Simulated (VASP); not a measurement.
# AlAg (P-6m2) in VASP: further runs

Runs on AlAg. Level: PBEsol. Tasks: single point.

All numbers are computed with VASP 6.6.1; they aren't measurements. Logs are shortened: lines on timing, memory, paths and dates and some standing lists are left out, and cuts for length are marked.

### Step 1. Starting point

The structure is hexagonal, space group P-6m2 (No. 187). The conventional cell has a = 2.926 Å, b = 2.926 Å, c = 4.428 Å, α = 90.00°, β = 90.00°, γ = 120.00°. Around Al (site symmetry -6m2) lie 6 Ag at 2.78 Å and 6 Al at 2.93 Å. Ag (site symmetry -6m2) is surrounded by 6 Al at 2.78 Å and 6 Ag at 2.93 Å.

The cell comes from a database or a generator and needn't be the stable form of this composition.

### Step 2. Single point, PBEsol

The input, INCAR:

```
SYSTEM = AlAg
PREC = Accurate
ENCUT = 520
EDIFF = 1E-6
ISMEAR = 0
SIGMA = 0.25
LREAL = .False.
LASPH = .True.
NELM = 100
ALGO = Normal
ISIF = 2
LWAVE = .False.
LCHARG = .False.
GGA = PS
NBANDS = 14
```

The input, KPOINTS:

```
regular mesh
0
Gamma
  12 12 7
  0 0 0
```

The input, POSCAR:

```
AlAg
1.0
    2.9263870000      0.0000000000      0.0000000000
   -1.4631935000      2.5343254833      0.0000000000
    0.0000000000      0.0000000000      4.4276040000
Al Ag
1 1
Direct
    0.0000000000      0.0000000000      0.5000000000
    0.6666666667      0.3333333333      0.0000000000
```

Potentials or basis: VASP PAW PBE potentials, release 64 (Al, Ag).

The run is started by

```bash
$ cat potpaw_PBE.64/Al/POTCAR potpaw_PBE.64/Ag/POTCAR > POTCAR
$ mpirun -np 1 vasp_std > vasp.out
```

OUTCAR:

```text
SYSTEM = AlAg
   PREC = Accurate
   ENCUT = 520
   EDIFF = 1E-6
   ISMEAR = 0
   LREAL = .False.
   LASPH = .True.
   NELM = 100
   ISIF = 2
   GGA = PS

 ion  position               nearest neighbor table
   1  0.000  0.000  0.500-   2 2.78   2 2.78   2 2.78   2 2.78   2 2.78   2 2.78
   2  0.667  0.333  0.000-   1 2.78   1 2.78   1 2.78   1 2.78   1 2.78   1 2.78

  LATTYP: Found a hexagonal cell.
 ALAT       =     2.9263870000
 C/A-ratio  =     1.5129933259

  Lattice vectors:

 A1 = (   2.9263870000,   0.0000000000,   0.0000000000)
 A2 = (  -1.4631935000,   2.5343254833,   0.0000000000)
 A3 = (   0.0000000000,   0.0000000000,   4.4276040000)

Analysis of symmetry for initial positions (statically):
=====================================================================
 Subroutine PRICEL returns:
 Original cell was already a primitive cell.

 Routine SETGRP: Setting up the symmetry group for a
 hexagonal supercell.

 Subroutine GETGRP returns: Found 12 space group operations
 (whereof 12 operations were pure point group operations)
 out of a pool of 24 trial point group operations.

The static configuration has the point symmetry D_3h.

Analysis of symmetry for dynamics (positions and initial velocities):
=====================================================================
 Subroutine PRICEL returns:
 Original cell was already a primitive cell.

 Routine SETGRP: Setting up the symmetry group for a
 hexagonal supercell.

 Subroutine GETGRP returns: Found 12 space group operations
 (whereof 12 operations were pure point group operations)
 out of a pool of 24 trial point group operations.

The dynamic configuration has the point symmetry D_3h.

 Subroutine INISYM returns: Found 12 space group operations
 (whereof 12 operations are pure point group operations),
 and found     1 'primitive' translations

----------------------------------------------------------------------------------------

                                     Primitive cell

  volume of cell :      32.8370

  direct lattice vectors                    reciprocal lattice vectors
     2.926387000  0.000000000  0.000000000     0.341718303  0.197291154  0.000000000
    -1.463193500  2.534325483  0.000000000     0.000000000  0.394582309  0.000000000
     0.000000000  0.000000000  4.427604000     0.000000000  0.000000000  0.225855790

  length of vectors
     2.926387000  2.926387000  4.427604000     0.394582309  0.394582309  0.225855790

  position of ions in fractional coordinates (direct lattice)
     0.000000000  0.000000000  0.500000000
     0.666666667  0.333333333  0.000000000

  ion indices of the primitive-cell ions
   primitive index   ion index
                 1           1
                 2           2

----------------------------------------------------------------------------------------

 KPOINTS: regular mesh

Automatic generation of k-mesh.
 Grid dimensions read from file:
 generate k-points for:   12   12    7

 Generating k-lattice:

  Cartesian coordinates                     Fractional coordinates (reciprocal lattice)
     0.028476525  0.016440930  0.000000000     0.083333333  0.000000000  0.000000000
     0.000000000  0.032881859  0.000000000     0.000000000  0.083333333  0.000000000
     0.000000000  0.000000000  0.032265113     0.000000000  0.000000000  0.142857143

  Length of vectors
     0.032881859  0.032881859  0.032265113

  Shift w.r.t. Gamma in fractional coordinates (k-lattice)
     0.000000000  0.000000000  0.000000000

 Subroutine IBZKPT returns following result:
 ===========================================

 Found     76 irreducible k-points:

 Following reciprocal coordinates:
            Coordinates               Weight
  0.000000  0.000000  0.000000      1.000000
  0.083333  0.000000  0.000000      6.000000
  0.166667  0.000000  0.000000      6.000000
  0.250000  0.000000  0.000000      6.000000
  0.333333  0.000000  0.000000      6.000000
  0.416667 -0.000000  0.000000      6.000000
[... 16 lines left out ...]
  0.250000  0.000000  0.142857     12.000000
  0.333333  0.000000  0.142857     12.000000
 [... further k-points ...]
   k-points           NKPTS =     76   k-points in BZ     NKDIM =     76   number of bands    NBANDS=     14
   number of dos      NEDOS =    301   number of ions     NIONS =      2
   total plane-waves  NPLWV =  20736
   dimension x,y,z NGX =    24 NGY =   24 NGZ =   36
   dimension x,y,z NGXF=    48 NGYF=   48 NGZF=   72
   ions per type =               1   1
   NGX,Y,Z   is equivalent  to a cutoff of  13.63, 13.63, 13.52 a.u.
   NGXF,Y,Z  is equivalent  to a cutoff of  27.27, 27.27, 27.03 a.u.
 SYSTEM =  AlAg
   PREC   = accura    normal or accurate (medium, high low for compatibility)
   ISTART =      0    job   : 0-new  1-cont  2-samecut
   ICHARG =      2    charge: 1-file 2-atom 10-const
   ISPIN  =      1    spin polarized calculation?
   LNONCOLLINEAR =      F non collinear calculations
   LSORBIT =      F    spin-orbit coupling
   LASPH  =      T    aspherical Exc in radial PAW
   ENCUT  =  520.0 eV  38.22 Ry    6.18 a.u.   5.44  5.44  8.23*2*pi/ulx,y,z
   NELM   =    100;   NELMIN=  2; NELMDL= -5     # of ELM steps
   EDIFF  = 0.1E-05   stopping-criterion for ELM
   LREAL  =      F    real-space projection
   EDIFFG = 0.1E-04   stopping-criterion for IOM
   NSW    =      0    number of steps for IOM
   IBRION =     -1    ionic relax: 0-MD 1-quasi-New 2-CG
   NFREE  =      0    steps in history (QN), initial steepest desc. (CG)
   ISIF   =      2    stress and relaxation
   ISYM   =      2    0-nonsym 1-usesym 2-fastsym
   POTIM  = 0.5000    time-step for ionic-motion
   TEBEG  =    0.0;   TEEND  =   0.0 temperature during run
   PSTRESS=    0.0 pullay stress
   NELECT =      14.0000    total number of electrons
   NUPDOWN=      -1.0000    fix difference up-down
   EMIN   =  10.00;   EMAX   =-10.00  energy-range for DOS
   EFERMI =   0.00;   METHOD = LEGACY
   ISMEAR =     0;   SIGMA  =   0.25  broadening in eV -4-tet -1-fermi 0-gaus
   EFERMI_NEDOS =   21; number of points for ismear=-14 and -15
   IALGO  =     38    algorithm
   IMIX   =      4    mixing-type and parameters
     AMIX     =   0.40;   BMIX     =  1.00
     AMIX_MAG =   1.60;   BMIX_MAG =  1.00
  volume/ion in A,a.u.               =      16.42       110.80
  Fermi-wavevector in a.u.,A,eV,Ry     =   1.232149  2.328424 20.656242  1.518191
  Thomas-Fermi vector in A             =   2.366930
   LORBIT       =      0    0 simple, 1 ext, 2 COOP (PROOUT), +10 PAW based schemes
   GGA     = PS    functional components
   LHFCALC =     F    Hartree Fock is set to
   AEXX    =    0.0000 exact exchange contribution
   IVDW    =     0    specifies the selected vdW correction
   LEPSILON=     F    determine dielectric tensor
   LRPA    =     F    only Hartree local field effects (RPA)
 non-spin polarized calculation
 Gauss-broadening in eV      SIGMA  =   0.25
  energy-cutoff  :      520.00
  volume of cell :       32.84
 maximum number of plane-waves:       910
 NGX is ok and might be reduce to    24
   NGX = 11   NGY = 11   NGZ = 17

 number of electron      14.0000006 magnetization

 Free energy of the ion-electron system (eV)
  ---------------------------------------------------
  ext. energy  EPLUGINS =         0.00000000
  ---------------------------------------------------
  free energy    TOTEN  =        -7.56307382 eV

  energy without entropy =       -7.55153962  energy(sigma->0) =       -7.55730672

 E-fermi :   9.0306     XC(G=0): -11.4669

 val. band max:        9.0292814205   @ k =   0.4167  -0.0000   0.4286
 cond. band min:       9.1260952212   @ k =   0.4167   0.1667   0.4286
 fundamental gap:      0.0968138008
 Fermi energy:         9.0306339892

 k-point     1 :       0.0000    0.0000    0.0000
  band No.  band energies     occupation
      1      -1.4891      2.00000
      2       2.0295      2.00000
      3       3.3114      2.00000
      4       3.3114      2.00000
      5       4.0922      2.00000
      6       4.0922      2.00000
      7       6.1448      2.00000
      8       9.1654      0.44570
      9      19.8679      0.00000
     10      19.8679      0.00000
     11      20.8009      0.00000
     12      20.8009      0.00000
     13      21.5447      0.00000
     14      24.6881      0.00000

 k-point     2 :       0.0833    0.0000    0.0000
  band No.  band energies     occupation
      1      -1.3255      2.00000
      2       2.1328      2.00000
      3       3.2538      2.00000
      4       3.4040      2.00000
      5       3.8375      2.00000
      6       4.0702      2.00000
      7       6.5336      2.00000
      8       9.2503      0.21396
      9      17.7879      0.00000
     10      18.7134      0.00000
     11      20.3434      0.00000
     12      22.2031      0.00000
     13      22.9450      0.00000
     14      23.9078      0.00000

 k-point     3 :       0.1667    0.0000    0.0000
  band No.  band energies     occupation
      1      -0.8454      2.00000
      2       2.3763      2.00000
      3       3.1532      2.00000
      4       3.3637      2.00000
      5       3.6658      2.00000
      6       4.0106      2.00000
      7       7.4091      2.00000
      8       9.5169      0.00595
      9      15.0164      0.00000
     10      17.4321      0.00000
     11      19.5174      0.00000
     12      21.6650      0.00000
     13      23.9786      0.00000
     14      24.2212      0.00000

 k-point     4 :       0.2500    0.0000    0.0000
  band No.  band energies     occupation
      1      -0.0863      2.00000
      2       2.4692      2.00000
      3       2.9228      2.00000
      4       3.3048      2.00000
      5       3.9303      2.00000
      6       4.0469      2.00000
      7       8.5143      1.99651
      8       9.9842      0.00000
      9      12.4118      0.00000
     10      16.3746      0.00000
     11      18.7438      0.00000
     12      19.4451      0.00000
     13      22.3010      0.00000
     14      24.5119      0.00000

 k-point     5 :       0.3333    0.0000    0.0000
  band No.  band energies     occupation
      1       0.8538      2.00000
      2       2.3516      2.00000
      3       2.5880      2.00000
      4       3.7649      2.00000
      5       3.8512      2.00000
      6       4.4608      2.00000
      7       9.7553      0.00004
      8       9.7963      0.00001
      9      11.0246      0.00000
     10      15.5678      0.00000
     11      17.3912      0.00000
[... 276 lines left out ...]
 k-point    22 :       0.1667    0.0000    0.1429
  band No.  band energies     occupation
      1      -0.6910      2.00000
      2       2.3563      2.00000
      3       3.1547      2.00000
      4       3.3349      2.00000
      5       3.6667      2.00000
      6       4.0029      2.00000
      7       6.2265      2.00000
      8      10.9898      0.00000
      9      15.1381      0.00000
     10      17.5770      0.00000
     11      19.4806      0.00000
     12      21.1233      0.00000
     13      23.8245      0.00000
     14      24.1436      0.00000

 k-point    23 :       0.2500    0.0000    0.1429
  band No.  band energies     occupation
      1       0.0484      2.00000
      2       2.4505      2.00000
      3       2.9296      2.00000
      4       3.3269      2.00000
      5       3.9212      2.00000
      6       4.0478      2.00000
      7       7.1066      2.00000
      8      11.5297      0.00000
      9      12.6571      0.00000
     10      16.5437      0.00000
     11      18.5637      0.00000
     12      18.8586      0.00000
     13      23.0623      0.00000
     14      23.4257      0.00000

 k-point    24 :       0.3333    0.0000    0.1429
  band No.  band energies     occupation
      1       0.9460      2.00000
      2       2.3036      2.00000
      3       2.6591      2.00000
      4       3.8307      2.00000
      5       3.8409      2.00000
      6       4.4614      2.00000
      7       8.1082      2.00000
      8      10.1368      0.00000
      9      12.6232      0.00000
     10      15.7565      0.00000
     11      16.4917      0.00000
     12      18.0627      0.00000
     13      20.7474      0.00000
     14      22.6988      0.00000

 [... further k-points ...]
[... 5 lines left out ...]
  --------------------------------------------------------------------------------------
  -------------------------------------------------------------------------------------
  Total       -0.2442616     -0.2442616     -0.4035875      0.0000000      0.0000000      0.0000000
  in kB      -11.9179864    -11.9179864    -19.6917991      0.0000000      0.0000000      0.0000000
  external PRESSURE =     -14.5092573 kB  Pullay stress =       0.0000000 kB

 VOLUME and BASIS-vectors are now :
 -----------------------------------------------------------------------------
  energy-cutoff  :      520.00
  volume of cell :       32.84
      direct lattice vectors                 reciprocal lattice vectors
     2.926387000  0.000000000  0.000000000     0.341718303  0.197291154  0.000000000
    -1.463193500  2.534325483  0.000000000     0.000000000  0.394582309  0.000000000
     0.000000000  0.000000000  4.427604000     0.000000000  0.000000000  0.225855790

 POSITION                                       TOTAL-FORCE (eV/Angst)
 -----------------------------------------------------------------------------------
      0.00000      0.00000      2.21380         0.000000     -0.000000      0.000000
      1.46319      0.84478      0.00000        -0.000000      0.000000      0.000000
 -----------------------------------------------------------------------------------
    total drift:                               -0.000000      0.000000      0.000000

  FREE ENERGIE OF THE ION-ELECTRON SYSTEM (eV)
  ---------------------------------------------------
  free  energy   TOTEN  =        -7.5630738215 eV

  energy  without entropy=       -7.5515396169  energy(sigma->0) =       -7.55730672
```

Wall time 17 s (1 thread of Intel Xeon Platinum 8259CL at 2.50GHz (Skylake/Cascade Lake), shared host); peak memory 0.17 GiB.

Results:

| Quantity | Value |
| --- | --- |
| Free energy | -7.5631 eV |
| Pressure | -1.5 GPa |
| Band gap on the k mesh | none (metal or under the smearing width) |

Caveat: the PAW data sets were made with another functional, which shifts forces and pressure a little.

### Step 3. Single point, PBEsol

The input, INCAR:

```
SYSTEM = AlAg
PREC = Accurate ; ENCUT = 520
EDIFF = 1E-7 ; ISMEAR = 0
SIGMA = 0.15 ; LREAL = .FALSE.
LASPH = .TRUE. ; NELM = 80
ALGO = Normal ; ISIF = 2
LWAVE = .FALSE. ; LCHARG = .FALSE.
GGA = PS ; NBANDS = 14
```

The input, KPOINTS:

```
regular mesh
0
G
  12 12 7
  0 0 0
```

POSCAR is that of step 2.

Potentials or basis: VASP PAW PBE potentials, release 64 (Al, Ag).

The run is started by

```bash
$ cat potpaw_PBE.64/Al/POTCAR potpaw_PBE.64/Ag/POTCAR > POTCAR
$ mpirun -np 1 vasp_std > vasp.out
```

OUTCAR:

```text
SYSTEM = AlAg
   PREC = Accurate
   ENCUT = 520
   EDIFF = 1E-7
   ISMEAR = 0
   LREAL = .FALSE.
   LASPH = .TRUE.
   NELM = 80
   ISIF = 2
   GGA = PS

 ion  position               nearest neighbor table
   1  0.000  0.000  0.500-   2 2.78   2 2.78   2 2.78   2 2.78   2 2.78   2 2.78
   2  0.667  0.333  0.000-   1 2.78   1 2.78   1 2.78   1 2.78   1 2.78   1 2.78

  LATTYP: Found a hexagonal cell.
 ALAT       =     2.9263870000
 C/A-ratio  =     1.5129933259

  Lattice vectors:

 A1 = (   2.9263870000,   0.0000000000,   0.0000000000)
 A2 = (  -1.4631935000,   2.5343254833,   0.0000000000)
[... 588 lines left out ...]
     11      16.4917      0.00000
     12      18.0629      0.00000
     13      20.7475      0.00000
     14      22.6988      0.00000

 [... further k-points ...]
[... 5 lines left out ...]
  --------------------------------------------------------------------------------------
  -------------------------------------------------------------------------------------
  Total       -0.2426073     -0.2426073     -0.4438609      0.0000000      0.0000000      0.0000000
  in kB      -11.8372688    -11.8372688    -21.6568139      0.0000000      0.0000000      0.0000000
  external PRESSURE =     -15.1104505 kB  Pullay stress =       0.0000000 kB

 VOLUME and BASIS-vectors are now :
 -----------------------------------------------------------------------------
  energy-cutoff  :      520.00
  volume of cell :       32.84
      direct lattice vectors                 reciprocal lattice vectors
     2.926387000  0.000000000  0.000000000     0.341718303  0.197291154  0.000000000
    -1.463193500  2.534325483  0.000000000     0.000000000  0.394582309  0.000000000
     0.000000000  0.000000000  4.427604000     0.000000000  0.000000000  0.225855790

 POSITION                                       TOTAL-FORCE (eV/Angst)
 -----------------------------------------------------------------------------------
      0.00000      0.00000      2.21380         0.000000      0.000000      0.000000
      1.46319      0.84478      0.00000         0.000000     -0.000000      0.000000
 -----------------------------------------------------------------------------------
    total drift:                               -0.000000      0.000000      0.000000

  FREE ENERGIE OF THE ION-ELECTRON SYSTEM (eV)
  ---------------------------------------------------
  free  energy   TOTEN  =        -7.5596087365 eV

  energy  without entropy=       -7.5557789245  energy(sigma->0) =       -7.55769383
```

It took 21 s on 1 thread of Intel Xeon Platinum 8259CL at 2.50GHz (Skylake/Cascade Lake), shared host; peak memory 0.17 GiB.

Results:

| Quantity | Value |
| --- | --- |
| Free energy | -7.5596 eV |
| Pressure | -1.5 GPa |
| Band gap on the k mesh | none (metal or under the smearing width) |

Caveat: the PAW data sets were made with another functional, which shifts forces and pressure a little.

### Step 4. Single point, PBEsol

The input, INCAR:

```
  PREC = Accurate
  ENCUT = 520
  EDIFF = 1E-7
  ISMEAR = 0
  SIGMA = 0.1
  LREAL = False
  LASPH = True
  NELM = 60
  ALGO = Normal
  ISIF = 2
  LWAVE = False
  LCHARG = True
  GGA = PS
  LELF = True
  LVHAR = True
  NBANDS = 14
```

The input, KPOINTS:

```
Automatic mesh
0
Gamma
  12 12 7
```

POSCAR is that of step 3.

The run is started by

```bash
$ cat potpaw_PBE.64/Al/POTCAR potpaw_PBE.64/Ag/POTCAR > POTCAR
$ mpirun -np 1 vasp_std > vasp.out
```

Run time: 21 s. Hardware: 1 thread of Intel Xeon Platinum 8259CL at 2.50GHz (Skylake/Cascade Lake), shared host; peak memory 0.17 GiB.

The run converged. Its results:

```yaml
Free_energy: -7.5585 eV
Pressure: -1.5 GPa
Band_gap_on_the_k_mesh: none (metal or under the smearing width)
```

Stress tensor (GPa, compression positive):
```
-1.14  0.00  0.00
 0.00 -1.14  0.00
 0.00  0.00 -2.24
```

Levels at points of the mesh, in eV from the Fermi level:
| k point | band 3 | band 4 | band 5 | band 6 | band 7 | band 8 | band 9 | band 10 | band 11 | band 12 |
| --- | --- | --- | --- | --- | --- | --- | --- | --- | --- | --- |
| (0.00, 0.00, 0.00) | -5.76 | -5.76 | -4.98 | -4.98 | -2.92 | 0.10 | 10.80 | 10.80 | 11.73 | 11.73 |
| (0.50, 0.00, 0.00) | -6.44 | -5.30 | -4.47 | -4.15 | -2.01 | 2.67 | 3.67 | 5.68 | 5.80 | 6.66 |

Caveat: the PAW data sets were made with another functional, which shifts forces and pressure a little.

### Step 5. The runs side by side

```csv
smearing,gap on the mesh (eV),pressure (GPa)
gaussian 0.25 eV,none,-1.5
gaussian 0.15 eV,none,-1.5
gaussian 0.1 eV,none,-1.5
```

Alike in all rows: task single point; level PBEsol; potentials or basis VASP PAW PBE potentials, release 64 (Al, Ag); no spin polarisation; cell as given; k mesh 12 × 12 × 7; cutoff (eV) 520.

Every run on the cell as given and a fine mesh finds a metal.

Caveats: the PAW data sets were made with another functional, which shifts forces and pressure a little.

Total energies depend on the potentials used, so only differences within one code and one set of settings carry meaning.
